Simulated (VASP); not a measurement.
# Ta3Ru2 (Cm) in VASP: further runs

Runs on Ta3Ru2. Level: PBEsol. Tasks: single point.

Everything below comes from runs of VASP 6.6.1. Logs are shortened: lines on timing, memory, paths and dates and some standing lists are left out, and cuts for length are marked.

### Step 1. The cell of the first run

It takes space group Cm (No. 8, monoclinic). Conventional cell: a = 4.510 Å, b = 4.510 Å, c = 15.676 Å, α = 90.00°, β = 94.12°, γ = 90.00°. Ta (site symmetry m) has 4 Ru at 2.78 Å and 10 Ta at 2.79 to 3.47 Å within 3.7 Å. Ta (site symmetry m) has 1 Ta at 1.99 Å within 2.6 Å. Ta (site symmetry m) has 8 Ru at 2.71 to 2.72 Å and 6 Ta at 3.05 to 3.19 Å within 3.6 Å. Within 3.6 Å of Ta (site symmetry m) lie 8 Ru at 2.72 Å and 6 Ta at 3.05 to 3.19 Å. Within 3.6 Å of Ta (site symmetry m) lie 8 Ru at 2.71 to 2.72 Å and 6 Ta at 3.05 to 3.19 Å. Within 2.6 Å of Ta (site symmetry m) lie 1 Ta at 1.99 Å. Within 3.6 Å of Ru (site symmetry m) lie 9 Ta at 2.71 to 3.45 Å and 5 Ru at 3.03 to 3.19 Å. Ru (site symmetry m) has 8 Ta at 2.72 Å and 6 Ru at 3.03 to 3.19 Å within 3.6 Å.

### Step 2. Single point, PBEsol (the part above a cut slid along it)

The input, INCAR:

```
SYSTEM = Ta3Ru2
PREC = Accurate
ENCUT = 500
EDIFF = 1E-6
ISMEAR = 0
SIGMA = 0.15
LREAL = .False.
LASPH = .True.
NELM = 120
ALGO = Normal
ISIF = 2
LWAVE = .False.
LCHARG = .False.
GGA = PS
NBANDS = 72
GGA_COMPAT = .False.
```

The input, KPOINTS:

```
Automatic mesh
0
Gamma
  12 12 3
  0 0 0
```

The input, POSCAR:

```
Ta3Ru2
1.0
   -3.1889496264      0.0000000000      0.0000000000
    0.0000000000     -3.1889496264      0.0000000000
   -0.7972374066      0.7972374066     15.6359032188
Ta Ru
6 4
Direct
    0.7892984505      0.2107015495      0.8428061979
    0.9869015495      0.0130984505      0.0523938021
    0.9369118945      1.0630881055      0.2523524220
    0.8881000000      1.1119000000      0.4476000000
    0.8392881055      1.1607118945      0.6428475780
    0.2631000000      0.7369000000      0.9476000000
    0.4609078060      0.5390921940      0.1563687761
    0.4124520124      0.5875479875      0.3501919502
    0.3637479876      0.6362520124      0.5450080498
    0.3152921940      0.6847078060      0.7388312239
```

Potentials or basis: VASP PAW PBE potentials, release 64 (Ta_pv, Ru_pv).

Run with:

```console
> cat potpaw_PBE.64/Ta_pv/POTCAR potpaw_PBE.64/Ru_pv/POTCAR > POTCAR
> mpirun -np 1 vasp_std > vasp.out
```

OUTCAR:

```text
SYSTEM = Ta3Ru2
   PREC = Accurate
   ENCUT = 500
   EDIFF = 1E-6
   ISMEAR = 0
   LREAL = .False.
   LASPH = .True.
   NELM = 120
   ISIF = 2
   GGA = PS

 ion  position               nearest neighbor table
   1  0.789  0.211  0.843-  10 2.78  10 2.78  10 2.78  10 2.78   6 2.79   6 2.79   6 2.79   6 2.79
                             5 3.13   2 3.47
   2  0.987  0.013  0.052-   6 1.99   7 2.78   7 2.78   7 2.78   7 2.78   6 3.01   6 3.01   3 3.13
                             1 3.47
   3  0.937  0.063  0.252-   7 2.71   7 2.71   7 2.71   7 2.71   8 2.72   8 2.72   8 2.72   8 2.72
                             4 3.05   2 3.13
   4  0.888  0.112  0.448-   9 2.72   8 2.72   8 2.72   9 2.72   9 2.72   8 2.72   8 2.72   9 2.72
                             5 3.05   3 3.05
   5  0.839  0.161  0.643-  10 2.71  10 2.71  10 2.71  10 2.71   9 2.72   9 2.72   9 2.72   9 2.72
                             4 3.05   1 3.13
   6  0.263  0.737  0.948-   2 1.99   1 2.79   1 2.79   1 2.79   1 2.79   2 3.01   2 3.01  10 3.26
                             7 3.45
   7  0.461  0.539  0.156-   3 2.71   3 2.71   3 2.71   3 2.71   2 2.78   2 2.78   2 2.78   2 2.78
                             8 3.03   6 3.45
   8  0.412  0.588  0.350-   4 2.72   4 2.72   4 2.72   4 2.72   3 2.72   3 2.72   3 2.72   3 2.72
                             7 3.03   9 3.05
   9  0.364  0.636  0.545-   4 2.72   4 2.72   4 2.72   4 2.72   5 2.72   5 2.72   5 2.72   5 2.72
                            10 3.03   8 3.05
  10  0.315  0.685  0.739-   5 2.71   5 2.71   5 2.71   5 2.71   1 2.78   1 2.78   1 2.78   1 2.78
                             9 3.03   6 3.26

  LATTYP: Found a base centered monoclinic cell.
 ALAT       =     4.5098558114
 B/A-ratio  =     1.0000000000
 C/A-ratio  =     3.4760534275
 COS(beta)  =    -0.0719206437

  Lattice vectors:

 A1 = (   0.0000000000,  -3.1889496264,   0.0000000000)
 A2 = (   3.1889496264,   0.0000000000,   0.0000000000)
 A3 = (  -0.7972374066,   0.7972374066,  15.6359032188)

Analysis of symmetry for initial positions (statically):
=====================================================================
 Subroutine PRICEL returns:
 Original cell was already a primitive cell.

 Routine SETGRP: Setting up the symmetry group for a
 base centered monoclinic supercell.

 Subroutine GETGRP returns: Found  2 space group operations
 (whereof  2 operations were pure point group operations)
 out of a pool of  4 trial point group operations.

The static configuration has the point symmetry C_1h.

Analysis of symmetry for dynamics (positions and initial velocities):
=====================================================================
 Subroutine PRICEL returns:
 Original cell was already a primitive cell.

 Routine SETGRP: Setting up the symmetry group for a
 base centered monoclinic supercell.

 Subroutine GETGRP returns: Found  2 space group operations
 (whereof  2 operations were pure point group operations)
 out of a pool of  4 trial point group operations.

The dynamic configuration has the point symmetry C_1h.

 Subroutine INISYM returns: Found  2 space group operations
 (whereof  2 operations are pure point group operations),
 and found     1 'primitive' translations

----------------------------------------------------------------------------------------

                                     Primitive cell

  volume of cell :     159.0077

  direct lattice vectors                    reciprocal lattice vectors
    -3.188949626  0.000000000  0.000000000    -0.313582877  0.000000000 -0.015988843
     0.000000000 -3.188949626  0.000000000     0.000000000 -0.313582877  0.015988843
    -0.797237407  0.797237407 15.635903219     0.000000000  0.000000000  0.063955372

  length of vectors
     3.188949626  3.188949626 15.676499751     0.313990229  0.313990229  0.063955372

  position of ions in fractional coordinates (direct lattice)
     0.789298450  0.210701550  0.842806198
     0.986901549  0.013098451  0.052393802
     0.936911894  0.063088106  0.252352422
     0.888100000  0.111900000  0.447600000
     0.839288106  0.160711894  0.642847578
     0.263100000  0.736900000  0.947600000
     0.460907806  0.539092194  0.156368776
     0.412452012  0.587547988  0.350191950
     0.363747988  0.636252012  0.545008050
     0.315292194  0.684707806  0.738831224

  ion indices of the primitive-cell ions
   primitive index   ion index
                 1           1
                 2           2
                 3           3
                 4           4
                 5           5
                 6           6
                 7           7
                 8           8
                 9           9
                10          10

----------------------------------------------------------------------------------------

 KPOINTS: Automatic mesh

Automatic generation of k-mesh.
 Grid dimensions read from file:
 generate k-points for:   12   12    3

 Generating k-lattice:

  Cartesian coordinates                     Fractional coordinates (reciprocal lattice)
    -0.026131906  0.000000000 -0.001332404     0.083333333  0.000000000 -0.000000000
     0.000000000 -0.026131906  0.001332404     0.000000000  0.083333333  0.000000000
     0.000000000  0.000000000  0.021318457     0.000000000  0.000000000  0.333333333

  Length of vectors
     0.026165852  0.026165852  0.021318457

  Shift w.r.t. Gamma in fractional coordinates (k-lattice)
     0.000000000  0.000000000  0.000000000

 Subroutine IBZKPT returns following result:
 ===========================================

 Found    121 irreducible k-points:

 Following reciprocal coordinates:
            Coordinates               Weight
  0.000000  0.000000  0.000000      1.000000
  0.083333  0.000000  0.000000      4.000000
  0.166667  0.000000  0.000000      4.000000
  0.250000  0.000000 -0.000000      4.000000
  0.333333  0.000000 -0.000000      4.000000
  0.416667  0.000000  0.000000      4.000000
[... 16 lines left out ...]
  0.500000  0.166667 -0.000000      4.000000
 -0.416667  0.166667 -0.000000      4.000000
 [... further k-points ...]
   k-points           NKPTS =    121   k-points in BZ     NKDIM =    121   number of bands    NBANDS=     72
   number of dos      NEDOS =    301   number of ions     NIONS =     10
   total plane-waves  NPLWV =  69120
   dimension x,y,z NGX =    24 NGY =   24 NGZ =  120
   dimension x,y,z NGXF=    48 NGYF=   48 NGZF=  240
   ions per type =               6   4
   NGX,Y,Z   is equivalent  to a cutoff of  12.51, 12.51, 12.73 a.u.
   NGXF,Y,Z  is equivalent  to a cutoff of  25.02, 25.02, 25.45 a.u.
 SYSTEM =  Ta3Ru2
   PREC   = accura    normal or accurate (medium, high low for compatibility)
   ISTART =      0    job   : 0-new  1-cont  2-samecut
   ICHARG =      2    charge: 1-file 2-atom 10-const
   ISPIN  =      1    spin polarized calculation?
   LNONCOLLINEAR =      F non collinear calculations
   LSORBIT =      F    spin-orbit coupling
   LASPH  =      T    aspherical Exc in radial PAW
   ENCUT  =  500.0 eV  36.75 Ry    6.06 a.u.   5.81  5.81 28.58*2*pi/ulx,y,z
   NELM   =    120;   NELMIN=  2; NELMDL= -5     # of ELM steps
   EDIFF  = 0.1E-05   stopping-criterion for ELM
   LREAL  =      F    real-space projection
   EDIFFG = 0.1E-04   stopping-criterion for IOM
   NSW    =      0    number of steps for IOM
   IBRION =     -1    ionic relax: 0-MD 1-quasi-New 2-CG
   NFREE  =      0    steps in history (QN), initial steepest desc. (CG)
   ISIF   =      2    stress and relaxation
   ISYM   =      2    0-nonsym 1-usesym 2-fastsym
   POTIM  = 0.5000    time-step for ionic-motion
   TEBEG  =    0.0;   TEEND  =   0.0 temperature during run
   PSTRESS=    0.0 pullay stress
   NELECT =     122.0000    total number of electrons
   NUPDOWN=      -1.0000    fix difference up-down
   EMIN   =  10.00;   EMAX   =-10.00  energy-range for DOS
   EFERMI =   0.00;   METHOD = LEGACY
   ISMEAR =     0;   SIGMA  =   0.15  broadening in eV -4-tet -1-fermi 0-gaus
   EFERMI_NEDOS =   21; number of points for ismear=-14 and -15
   IALGO  =     38    algorithm
   IMIX   =      4    mixing-type and parameters
     AMIX     =   0.40;   BMIX     =  1.00
     AMIX_MAG =   1.60;   BMIX_MAG =  1.00
  volume/ion in A,a.u.               =      15.90       107.30
  Fermi-wavevector in a.u.,A,eV,Ry     =   1.498725  2.832180 30.561097  2.246177
  Thomas-Fermi vector in A             =   2.610447
   LORBIT       =      0    0 simple, 1 ext, 2 COOP (PROOUT), +10 PAW based schemes
   GGA     = PS    functional components
   LHFCALC =     F    Hartree Fock is set to
   AEXX    =    0.0000 exact exchange contribution
   IVDW    =     0    specifies the selected vdW correction
   LEPSILON=     F    determine dielectric tensor
   LRPA    =     F    only Hartree local field effects (RPA)
 non-spin polarized calculation
 Gauss-broadening in eV      SIGMA  =   0.15
  energy-cutoff  :      500.00
  volume of cell :      159.01
 maximum number of plane-waves:      4084
   NGX = 11   NGY = 11   NGZ = 57

 number of electron     122.0000000 magnetization

 Free energy of the ion-electron system (eV)
  ---------------------------------------------------
  ext. energy  EPLUGINS =         0.00000000
  ---------------------------------------------------
  free energy    TOTEN  =      -113.99412379 eV

  energy without entropy =     -113.86518311  energy(sigma->0) =     -113.92965345

 E-fermi :   8.7614     XC(G=0): -13.3325

 val. band max:        8.7606250231   @ k =   0.5000   0.2500  -0.0000
 cond. band min:       8.7624418292   @ k =   0.4167   0.2500   0.0000
 fundamental gap:      0.0018168061
 Fermi energy:         8.7613809790

 k-point     1 :       0.0000    0.0000    0.0000
  band No.  band energies     occupation
      1     -34.4694      2.00000
      2     -34.3979      2.00000
      3     -34.3921      2.00000
      4     -34.3900      2.00000
      5     -34.3753      2.00000
      6     -34.3725      2.00000
[... 64 lines left out ...]
     71      10.2952      0.00000
     72      10.5550      0.00000

 k-point     2 :       0.0833    0.0000    0.0000
  band No.  band energies     occupation
      1     -34.4701      2.00000
      2     -34.3986      2.00000
      3     -34.3974      2.00000
      4     -34.3899      2.00000
      5     -34.3812      2.00000
      6     -34.3728      2.00000
[... 64 lines left out ...]
     71      10.2994      0.00000
     72      10.3267      0.00000

 k-point     3 :       0.1667    0.0000    0.0000
  band No.  band energies     occupation
      1     -34.4721      2.00000
      2     -34.4161      2.00000
      3     -34.4054      2.00000
      4     -34.3945      2.00000
      5     -34.3861      2.00000
      6     -34.3704      2.00000
[... 1564 lines left out ...]
     71      10.4694      0.00000
     72      10.6107      0.00000

 k-point    24 :      -0.4167    0.1667   -0.0000
  band No.  band energies     occupation
      1     -34.4853      2.00000
      2     -34.4754      2.00000
      3     -34.4724      2.00000
      4     -34.4043      2.00000
      5     -34.4024      2.00000
      6     -34.3928      2.00000
[... 64 lines left out ...]
     71      10.3687      0.00000
     72      10.6255      0.00000

 [... further k-points ...]

------------------------ aborting loop because EDIFF is reached ----------------------------------------

  FORCE on cell =-STRESS in cart. coord.  units (eV):
  Direction    XX          YY          ZZ          XY          YZ          ZX
  --------------------------------------------------------------------------------------
  -------------------------------------------------------------------------------------
  Total        3.0081317      3.0081317     19.2007079     -3.7375538     -9.8569878      9.8569870
  in kB       30.3102236     30.3102236    193.4681730    -37.6599508    -99.3199539     99.3199458
  external PRESSURE =      84.6962067 kB  Pullay stress =       0.0000000 kB

 VOLUME and BASIS-vectors are now :
 -----------------------------------------------------------------------------
  energy-cutoff  :      500.00
  volume of cell :      159.01
      direct lattice vectors                 reciprocal lattice vectors
    -3.188949626  0.000000000  0.000000000    -0.313582877  0.000000000 -0.015988843
     0.000000000 -3.188949626  0.000000000     0.000000000 -0.313582877  0.015988843
    -0.797237407  0.797237407 15.635903219     0.000000000  0.000000000  0.063955372

 POSITION                                       TOTAL-FORCE (eV/Angst)
 -----------------------------------------------------------------------------------
     -3.18895     -0.00000     13.17804         0.318660     -0.318660     -1.447737
     -3.18895      0.00000      0.81922         6.582312     -6.582312     10.547258
     -3.18895      0.00000      3.94576        -0.035987      0.035987     -0.117726
     -3.18895      0.00000      6.99863         0.006766     -0.006766     -0.092540
     -3.18895      0.00000     10.05150         0.042765     -0.042765      0.198608
     -1.59447     -1.59447     14.81658        -6.765623      6.765623     -9.957917
     -1.59447     -1.59447      2.44497        -0.064244      0.064244      0.658683
     -1.59447     -1.59447      5.47557        -0.022529      0.022529     -0.024760
     -1.59447     -1.59447      8.52169        -0.014743      0.014743      0.052950
     -1.59447     -1.59447     11.55229        -0.047375      0.047375      0.183181
 -----------------------------------------------------------------------------------
    total drift:                               -0.000077      0.000077     -0.000404

  FREE ENERGIE OF THE ION-ELECTRON SYSTEM (eV)
  ---------------------------------------------------
  free  energy   TOTEN  =      -113.9941237910 eV

  energy  without entropy=     -113.8651831135  energy(sigma->0) =     -113.92965345
```

Wall time 19 min (1 thread of AMD EPYC 9R45 (Zen 5), shared host); peak memory 0.89 GiB.

What came out:

| Quantity | Value |
| --- | --- |
| Free energy | -113.9941 eV |
| Pressure | 8.5 GPa |
| Largest force | 14.068 eV/Å |
| Band gap on the k mesh | zero (bands 61 and 62 overlap by 0.46 eV) |

Forces on the atoms (eV/Å):
```
Ta   0.319 -0.319 -1.448
Ta   6.582 -6.582 10.547
Ta  -0.036  0.036 -0.118
Ta   0.007 -0.007 -0.093
Ta   0.043 -0.043  0.199
Ta  -6.766  6.766 -9.958
Ru  -0.064  0.064  0.659
Ru  -0.023  0.023 -0.025
Ru  -0.015  0.015  0.053
Ru  -0.047  0.047  0.183
```

Stress tensor (GPa, compression positive):
```
 3.03 -3.77  9.93
-3.77  3.03 -9.93
 9.93 -9.93 19.35
```

Levels at points of the mesh, in eV from the Fermi level:
```tsv
k point	band 58	band 59	band 60	band 61	band 62	band 63	band 64	band 65
(0.00, 0.00, 0.00)	-1.55	-1.52	-0.59	-0.46	0.04	0.10	0.19	0.76
(0.50, 0.00, 0.00)	-0.84	-0.52	-0.16	-0.11	-0.03	0.10	0.11	0.24
(0.50, 0.50, 0.00)	-0.40	-0.31	-0.31	-0.19	-0.18	-0.15	-0.06	0.07
```

Caveat: the cell differs from its parent crystal (the part above a cut slid along it); atoms lie so close that the PAW spheres overlap strongly, which falsifies energies and pressures; the stress differs along the axes, from 3 to 19 GPa; the PAW data sets were made with another functional, which shifts forces and pressure a little; spin-orbit coupling is left out, which moves the levels of the heavy elements.

[end of part 1 of 2]
